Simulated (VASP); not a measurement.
# Ir: energy at fixed spin moment

Ir, Fm-3m (no. 225), 1 atom in the cell. PBE, fixed spin moment; PAW potentials Ir (PBE set).

The cell is changed on purpose: volume scaled by 0.97.

Volume against the source cell: 0.97.

## Input

INCAR.step1:
```
PREC = Accurate
ENCUT = 450
EDIFF = 1E-7
NELM = 200
ALGO = Normal
ISMEAR = 1
SIGMA = 0.1
LREAL = F
LASPH = T
LMAXMIX = 4
LORBIT = 11
LWAVE = F
LCHARG = F
GGA = PE
ISPIN = 2
ISIF = 2
NUPDOWN = 0.0
MAGMOM = 0
```

INCAR.step2, as INCAR.step1 but for:
```
- NUPDOWN = 0.0
- MAGMOM = 0
+ NUPDOWN = 0.13
+ MAGMOM = 0.13
```

INCAR.step3 to INCAR.step9 change the same tags: MAGMOM = 0.26, 0.39, 0.52, 0.65, 0.78, 0.91, 1.04; NUPDOWN = 0.26, 0.39, 0.52, 0.65, 0.78, 0.91, 1.04.

INCAR.step10, as INCAR.step9 but for:
```
- NUPDOWN = 1.04
```

KPOINTS:
```
k-points
0
Gamma
  18 18 18
```

POSCAR:
```
Ir
1.0
    0.0000000000      1.8962491820      1.8962491820
    1.8962491820      0.0000000000      1.8962491820
    1.8962491820      1.8962491820      0.0000000000
Ir
1
Direct
    0.0000000000      0.0000000000      0.0000000000
```

Commands (each step's output is kept before the next begins):
```
cat potpaw_PBE.64/Ir/POTCAR > POTCAR
cp INCAR.step1 INCAR
mpirun -np 4 vasp_std > vasp.out
rm WAVECAR CHG
cp INCAR.step2 INCAR
mpirun -np 4 vasp_std > vasp.out
rm WAVECAR CHG
cp INCAR.step3 INCAR
mpirun -np 4 vasp_std > vasp.out
rm WAVECAR CHG
cp INCAR.step4 INCAR
mpirun -np 4 vasp_std > vasp.out
rm WAVECAR CHG
cp INCAR.step5 INCAR
mpirun -np 4 vasp_std > vasp.out
rm WAVECAR CHG
cp INCAR.step6 INCAR
mpirun -np 4 vasp_std > vasp.out
rm WAVECAR CHG
cp INCAR.step7 INCAR
mpirun -np 4 vasp_std > vasp.out
rm WAVECAR CHG
cp INCAR.step8 INCAR
mpirun -np 4 vasp_std > vasp.out
rm WAVECAR CHG
cp INCAR.step9 INCAR
mpirun -np 4 vasp_std > vasp.out
rm WAVECAR CHG
cp INCAR.step10 INCAR
mpirun -np 4 vasp_std > vasp.out
```

## Result

- Moment at the minimum, by a parabola through the lowest point and its neighbours (muB per cell): 0.00
- Energy there by the same parabola, against the smallest moment (meV/atom): 0.0
- Moment left free (muB per cell): 0.00

Energy at fixed total moment:

| Moment (muB per cell) | Energy (meV/atom) | Pressure (GPa) |
|---|---|---|
| 0.00 | 0.0 | 25.6 |
| 0.13 | 6.0 | 25.8 |
| 0.26 | 30.0 | 26.5 |
| 0.39 | 68.1 | 27.5 |
| 0.52 | 116.6 | 28.9 |
| 0.65 | 172.1 | 30.6 |
| 0.78 | 237.0 | 32.5 |
| 0.91 | 316.0 | 34.9 |
| 1.04 | 409.7 | 37.7 |

VASP 6.6.1 took 261 s on 4 cores (Intel Xeon Platinum 8259CL @ 2.50GHz (Skylake/Cascade Lake)), a shared host.
